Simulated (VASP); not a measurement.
# AlInSb2 (P-4m2) in VASP: further runs

The runs below take AlInSb2 through single point, with r2SCAN.

All numbers are computed with VASP 6.6.1; they aren't measurements. Logs are shortened: lines on timing, memory, paths and dates and some standing lists are left out, and cuts for length are marked.

**1. The cell of the first run**

It takes space group P-4m2 (No. 115, tetragonal). The conventional cell has a = 4.506 Å, b = 4.506 Å, c = 6.444 Å, α = 90.00°, β = 90.00°, γ = 90.00°. Within 3.6 Å of Al (site symmetry -4m2) lie 4 Sb at 2.71 Å. In (site symmetry -4m2) has 4 Sb at 2.83 Å within 3.7 Å. Within 3.6 Å of Sb (site symmetry 2mm) lie 2 Al at 2.71 Å and 2 In at 2.83 Å.

**2. Single point, r2SCAN (strain +0.000 along x and y, +0.015 along z)**

POSCAR reads:

```
AlInSb2
1.0
    4.5061655400      0.0000000000      0.0000000000
    0.0000000000      4.5061655400      0.0000000000
    0.0000000000      0.0000000000      6.4440553348
Al In Sb
1 1 2
Direct
    0.0000000000      0.0000000000      0.0000000000
    0.5000000000      0.5000000000      0.5000000000
    0.0000000000      0.5000000000      0.2333653700
    0.5000000000      0.0000000000      0.7666346300
```

INCAR.step1 reads:

```
SYSTEM = AlInSb2
ALGO = Normal
EDIFF = 1E-4
ENCUT = 520
GGA = PE
ISMEAR = 0
LASPH = .TRUE.
LCHARG = .FALSE.
LREAL = .FALSE.
LWAVE = .TRUE.
NBANDS = 21
NELM = 80
PREC = Accurate
SIGMA = 0.05
```

INCAR.step2 reads:

```
SYSTEM = AlInSb2
ALGO = Normal
EDIFF = 1E-6
ENCUT = 520
ISIF = 2
ISMEAR = 0
ISTART = 1
LASPH = .TRUE.
LCHARG = .TRUE.
LELF = .TRUE.
LMIXTAU = .TRUE.
LREAL = .FALSE.
LVHAR = .TRUE.
LWAVE = .FALSE.
METAGGA = R2SCAN
NBANDS = 21
NELM = 80
PREC = Accurate
SIGMA = 0.05
```

KPOINTS reads:

```
k-points
0
G
  6 6 4
  0 0 0
```

Potentials or basis: VASP PAW PBE potentials, release 64 (Al, In_d, Sb).

Started as:

```console
> cat potpaw_PBE.64/Al/POTCAR potpaw_PBE.64/In_d/POTCAR potpaw_PBE.64/Sb/POTCAR > POTCAR
> cp INCAR.step1 INCAR
> mpirun -np 1 vasp_std > vasp.out
> cp INCAR.step2 INCAR
> mpirun -np 1 vasp_std > vasp.out
```

OUTCAR:

```text
SYSTEM = AlInSb2
   EDIFF = 1E-6
   ENCUT = 520
   ISIF = 2
   ISMEAR = 0
   ISTART = 1
   LASPH = .TRUE.
   LREAL = .FALSE.
   METAGGA = R2SCAN
   NELM = 80
   PREC = Accurate

 ion  position               nearest neighbor table
   1  0.000  0.000  0.000-   3 2.71   4 2.71   3 2.71   4 2.71
   2  0.500  0.500  0.500-   3 2.83   4 2.83   4 2.83   3 2.83
   3  0.000  0.500  0.233-   1 2.71   1 2.71   2 2.83   2 2.83
   4  0.500  0.000  0.767-   1 2.71   1 2.71   2 2.83   2 2.83

  LATTYP: Found a simple tetragonal cell.
 ALAT       =     4.5061655400
 C/A-ratio  =     1.4300529525

  Lattice vectors:

 A1 = (   4.5061655400,   0.0000000000,   0.0000000000)
 A2 = (   0.0000000000,   4.5061655400,   0.0000000000)
 A3 = (   0.0000000000,   0.0000000000,   6.4440553348)

Analysis of symmetry for initial positions (statically):
=====================================================================
 Subroutine PRICEL returns:
 Original cell was already a primitive cell.

 Routine SETGRP: Setting up the symmetry group for a
 simple tetragonal supercell.

 Subroutine GETGRP returns: Found  8 space group operations
 (whereof  8 operations were pure point group operations)
 out of a pool of 16 trial point group operations.

The static configuration has the point symmetry D_2d.

Analysis of symmetry for dynamics (positions and initial velocities):
=====================================================================
 Subroutine PRICEL returns:
 Original cell was already a primitive cell.

 Routine SETGRP: Setting up the symmetry group for a
 simple tetragonal supercell.

 Subroutine GETGRP returns: Found  8 space group operations
 (whereof  8 operations were pure point group operations)
 out of a pool of 16 trial point group operations.

The dynamic configuration has the point symmetry D_2d.

 Subroutine INISYM returns: Found  8 space group operations
 (whereof  8 operations are pure point group operations),
 and found     1 'primitive' translations

----------------------------------------------------------------------------------------

                                     Primitive cell

  volume of cell :     130.8499

  direct lattice vectors                    reciprocal lattice vectors
     4.506165540  0.000000000  0.000000000     0.221918168  0.000000000  0.000000000
     0.000000000  4.506165540  0.000000000     0.000000000  0.221918168  0.000000000
     0.000000000  0.000000000  6.444055335     0.000000000  0.000000000  0.155181784

  length of vectors
     4.506165540  4.506165540  6.444055335     0.221918168  0.221918168  0.155181784

  position of ions in fractional coordinates (direct lattice)
     0.000000000  0.000000000  0.000000000
     0.500000000  0.500000000  0.500000000
     0.000000000  0.500000000  0.233365370
     0.500000000  0.000000000  0.766634630

  ion indices of the primitive-cell ions
   primitive index   ion index
                 1           1
                 2           2
                 3           3
                 4           4

----------------------------------------------------------------------------------------

 KPOINTS: k-points

Automatic generation of k-mesh.
 Grid dimensions read from file:
 generate k-points for:    6    6    4

 Generating k-lattice:

  Cartesian coordinates                     Fractional coordinates (reciprocal lattice)
     0.036986361  0.000000000  0.000000000     0.166666667  0.000000000  0.000000000
     0.000000000  0.036986361  0.000000000     0.000000000  0.166666667  0.000000000
     0.000000000  0.000000000  0.038795446     0.000000000  0.000000000  0.250000000

  Length of vectors
     0.036986361  0.036986361  0.038795446

  Shift w.r.t. Gamma in fractional coordinates (k-lattice)
     0.000000000  0.000000000  0.000000000

 Subroutine IBZKPT returns following result:
 ===========================================

 Found     30 irreducible k-points:

 Following reciprocal coordinates:
            Coordinates               Weight
  0.000000  0.000000  0.000000      1.000000
  0.166667  0.000000  0.000000      4.000000
  0.333333  0.000000  0.000000      4.000000
  0.500000  0.000000  0.000000      2.000000
  0.166667  0.166667  0.000000      4.000000
  0.333333  0.166667  0.000000      8.000000
[... 16 lines left out ...]
  0.333333  0.000000  0.500000      4.000000
  0.500000  0.000000  0.500000      2.000000
 [... further k-points ...]
   k-points           NKPTS =     30   k-points in BZ     NKDIM =     30   number of bands    NBANDS=     21
   number of dos      NEDOS =    301   number of ions     NIONS =      4
   total plane-waves  NPLWV =  62208
   dimension x,y,z NGX =    36 NGY =   36 NGZ =   48
   dimension x,y,z NGXF=    72 NGYF=   72 NGZF=   96
   ions per type =               1   1   2
   NGX,Y,Z   is equivalent  to a cutoff of  13.28, 13.28, 12.38 a.u.
   NGXF,Y,Z  is equivalent  to a cutoff of  26.56, 26.56, 24.77 a.u.
 SYSTEM =  AlInSb2
   PREC   = accura    normal or accurate (medium, high low for compatibility)
   ISTART =      1    job   : 0-new  1-cont  2-samecut
   ICHARG =      0    charge: 1-file 2-atom 10-const
   ISPIN  =      1    spin polarized calculation?
   LNONCOLLINEAR =      F non collinear calculations
   LSORBIT =      F    spin-orbit coupling
   LASPH  =      T    aspherical Exc in radial PAW
   ENCUT  =  520.0 eV  38.22 Ry    6.18 a.u.   8.38  8.38 11.98*2*pi/ulx,y,z
   NELM   =     80;   NELMIN=  2; NELMDL=  0     # of ELM steps
   EDIFF  = 0.1E-05   stopping-criterion for ELM
   LREAL  =      F    real-space projection
   EDIFFG = 0.1E-04   stopping-criterion for IOM
   NSW    =      0    number of steps for IOM
   IBRION =     -1    ionic relax: 0-MD 1-quasi-New 2-CG
   NFREE  =      0    steps in history (QN), initial steepest desc. (CG)
   ISIF   =      2    stress and relaxation
   ISYM   =      2    0-nonsym 1-usesym 2-fastsym
   POTIM  = 0.5000    time-step for ionic-motion
   TEBEG  =    0.0;   TEEND  =   0.0 temperature during run
   PSTRESS=    0.0 pullay stress
   NELECT =      26.0000    total number of electrons
   NUPDOWN=      -1.0000    fix difference up-down
   EMIN   =  10.00;   EMAX   =-10.00  energy-range for DOS
   EFERMI =   0.00;   METHOD = LEGACY
   ISMEAR =     0;   SIGMA  =   0.05  broadening in eV -4-tet -1-fermi 0-gaus
   EFERMI_NEDOS =   21; number of points for ismear=-14 and -15
   IALGO  =     38    algorithm
   IMIX   =      4    mixing-type and parameters
     AMIX     =   0.40;   BMIX     =  1.00
     AMIX_MAG =   1.60;   BMIX_MAG =  1.00
  volume/ion in A,a.u.               =      32.71       220.75
  Fermi-wavevector in a.u.,A,eV,Ry     =   0.955304  1.805262 12.416745  0.912605
  Thomas-Fermi vector in A             =   2.084129
   LORBIT       =      0    0 simple, 1 ext, 2 COOP (PROOUT), +10 PAW based schemes
   METAGGA = R2SCAN    functional components
   LHFCALC =     F    Hartree Fock is set to
   AEXX    =    0.0000 exact exchange contribution
   IVDW    =     0    specifies the selected vdW correction
   LEPSILON=     F    determine dielectric tensor
   LRPA    =     F    only Hartree local field effects (RPA)
 non-spin polarized calculation
 Gauss-broadening in eV      SIGMA  =   0.05
  energy-cutoff  :      520.00
  volume of cell :      130.85
 maximum number of plane-waves:      3547
 NGX is ok and might be reduce to    36
   NGX = 17   NGY = 17   NGZ = 23

 number of electron      26.0000012 magnetization

 Free energy of the ion-electron system (eV)
  ---------------------------------------------------
  ext. energy  EPLUGINS =         0.00000000
  ---------------------------------------------------
  free energy    TOTEN  =       -81.66418616 eV

  energy without entropy =      -81.66418616  energy(sigma->0) =      -81.66418616

 E-fermi :   4.7393     XC(G=0):  -9.0071

 val. band max:        4.4524835347   @ k =   0.0000   0.0000   0.0000
 cond. band min:       5.2553875586   @ k =   0.0000   0.0000   0.0000
 fundamental gap:      0.8029040240
 Fermi energy:         4.7392604720

 k-point     1 :       0.0000    0.0000    0.0000
  band No.  band energies     occupation
      1     -10.5217      2.00000
      2     -10.4567      2.00000
      3     -10.4567      2.00000
      4     -10.3921      2.00000
      5     -10.3887      2.00000
      6      -6.4888      2.00000
[... 13 lines left out ...]
     20      10.9694      0.00000
     21      12.5182      0.00000

 k-point     2 :       0.1667    0.0000    0.0000
  band No.  band energies     occupation
      1     -10.5162      2.00000
      2     -10.4645      2.00000
      3     -10.4562      2.00000
      4     -10.3908      2.00000
      5     -10.3902      2.00000
      6      -6.3184      2.00000
[... 13 lines left out ...]
     20      11.4586      0.00000
     21      11.7864      0.00000

 k-point     3 :       0.3333    0.0000    0.0000
  band No.  band energies     occupation
      1     -10.5076      2.00000
      2     -10.4778      2.00000
      3     -10.4552      2.00000
      4     -10.3952      2.00000
      5     -10.3859      2.00000
      6      -5.8428      2.00000
[... 13 lines left out ...]
     20      10.4126      0.00000
     21      10.8103      0.00000

 k-point     4 :       0.5000    0.0000    0.0000
  band No.  band energies     occupation
      1     -10.5065      2.00000
      2     -10.4814      2.00000
      3     -10.4548      2.00000
      4     -10.3973      2.00000
      5     -10.3835      2.00000
      6      -5.2338      2.00000
[... 13 lines left out ...]
     20       9.7560      0.00000
     21       9.8636      0.00000

 k-point     5 :       0.1667    0.1667    0.0000
  band No.  band energies     occupation
      1     -10.5113      2.00000
      2     -10.4690      2.00000
      3     -10.4574      2.00000
      4     -10.3931      2.00000
      5     -10.3886      2.00000
      6      -6.1497      2.00000
[... 13 lines left out ...]
     20      10.5930      0.00000
     21      10.6784      0.00000
[... 382 lines left out ...]
     20      10.2454      0.00000
     21      10.2454      0.00000

 k-point    22 :       0.1667    0.0000    0.5000
  band No.  band energies     occupation
      1     -10.5176      2.00000
      2     -10.4649      2.00000
      3     -10.4565      2.00000
      4     -10.3908      2.00000
      5     -10.3892      2.00000
      6      -5.6750      2.00000
[... 13 lines left out ...]
     20       9.6616      0.00000
     21       9.7883      0.00000

 k-point    23 :       0.3333    0.0000    0.5000
  band No.  band energies     occupation
      1     -10.5093      2.00000
      2     -10.4781      2.00000
      3     -10.4555      2.00000
      4     -10.3951      2.00000
      5     -10.3850      2.00000
      6      -5.3559      2.00000
[... 13 lines left out ...]
     20      10.5671      0.00000
     21      11.1565      0.00000

 k-point    24 :       0.5000    0.0000    0.5000
  band No.  band energies     occupation
      1     -10.5084      2.00000
      2     -10.4816      2.00000
      3     -10.4550      2.00000
      4     -10.3973      2.00000
      5     -10.3827      2.00000
      6      -5.1574      2.00000
[... 13 lines left out ...]
     20      10.9724      0.00000
     21      11.3168      0.00000

 [... further k-points ...]
[... 5 lines left out ...]
  --------------------------------------------------------------------------------------
  -------------------------------------------------------------------------------------
  Total       -0.4897632     -0.4897632     -0.8432055      0.0000000      0.0000000      0.0000000
  in kB       -5.9968505     -5.9968505    -10.3245340      0.0000000      0.0000000      0.0000000
  external PRESSURE =      -7.4394117 kB  Pullay stress =       0.0000000 kB

 VOLUME and BASIS-vectors are now :
 -----------------------------------------------------------------------------
  energy-cutoff  :      520.00
  volume of cell :      130.85
      direct lattice vectors                 reciprocal lattice vectors
     4.506165540  0.000000000  0.000000000     0.221918168  0.000000000  0.000000000
     0.000000000  4.506165540  0.000000000     0.000000000  0.221918168  0.000000000
     0.000000000  0.000000000  6.444055335     0.000000000  0.000000000  0.155181784

 POSITION                                       TOTAL-FORCE (eV/Angst)
 -----------------------------------------------------------------------------------
      0.00000      0.00000      0.00000         0.000000      0.000000      0.000000
      2.25308      2.25308      3.22203        -0.000000      0.000000      0.000000
      0.00000      2.25308      1.50382         0.000000     -0.000000      0.006775
      2.25308      0.00000      4.94024         0.000000      0.000000     -0.006775
 -----------------------------------------------------------------------------------
    total drift:                                0.000000      0.000000      0.000000

  FREE ENERGIE OF THE ION-ELECTRON SYSTEM (eV)
  ---------------------------------------------------
  free  energy   TOTEN  =       -81.6641861619 eV

  energy  without entropy=      -81.6641861619  energy(sigma->0) =      -81.66418616
```

Wall time 2.1 min (1 thread of Intel Xeon Platinum 8488C (Sapphire Rapids), shared host); peak memory 0.31 GiB.

What came out:

- Free energy: -81.6642 eV
- Pressure: -0.7 GPa
- Largest force: 0.007 eV/Å
- Band gap on the k mesh: 0.80 eV, direct

Forces in eV/Å, atoms in the order of the input:
```
Al   0.000  0.000  0.000
In   0.000  0.000  0.000
Sb   0.000  0.000  0.007
Sb   0.000  0.000 -0.007
```

Stress tensor (GPa, compression positive):
```
-0.60  0.00  0.00
 0.00 -0.60  0.00
 0.00  0.00 -1.03
```

Levels at points of the mesh, in eV from the valence-band top:
```
           k point  band 10  band 11  band 12  band 13  band 14  band 15  band 16  band 17
(0.00, 0.00, 0.00)    -2.28    -0.21     0.00     0.00     0.80     1.63     1.67     3.24
(0.50, 0.00, 0.00)    -2.93    -2.69    -1.31    -0.77     2.26     2.82     4.65     4.70
(0.50, 0.50, 0.00)    -2.41    -2.26    -2.26    -2.14     1.08     1.53     1.53     2.05
(0.00, 0.00, 0.50)    -1.70    -1.70    -1.15    -1.15     1.70     1.98     2.98     3.23
(0.50, 0.00, 0.50)    -1.28    -1.07    -0.99    -0.68     0.91     1.26     3.67     3.97
(0.50, 0.50, 0.50)    -3.04    -2.89    -2.72    -2.72     3.87     4.19     4.19     4.28
```

Caveat: the cell differs from its parent crystal (strain +0.000 along x and y, +0.015 along z); the PAW data sets were made with another functional, which shifts forces and pressure a little; spin-orbit coupling is left out, which moves the levels of the heavy elements.

(Continued in part 2 of 2.)
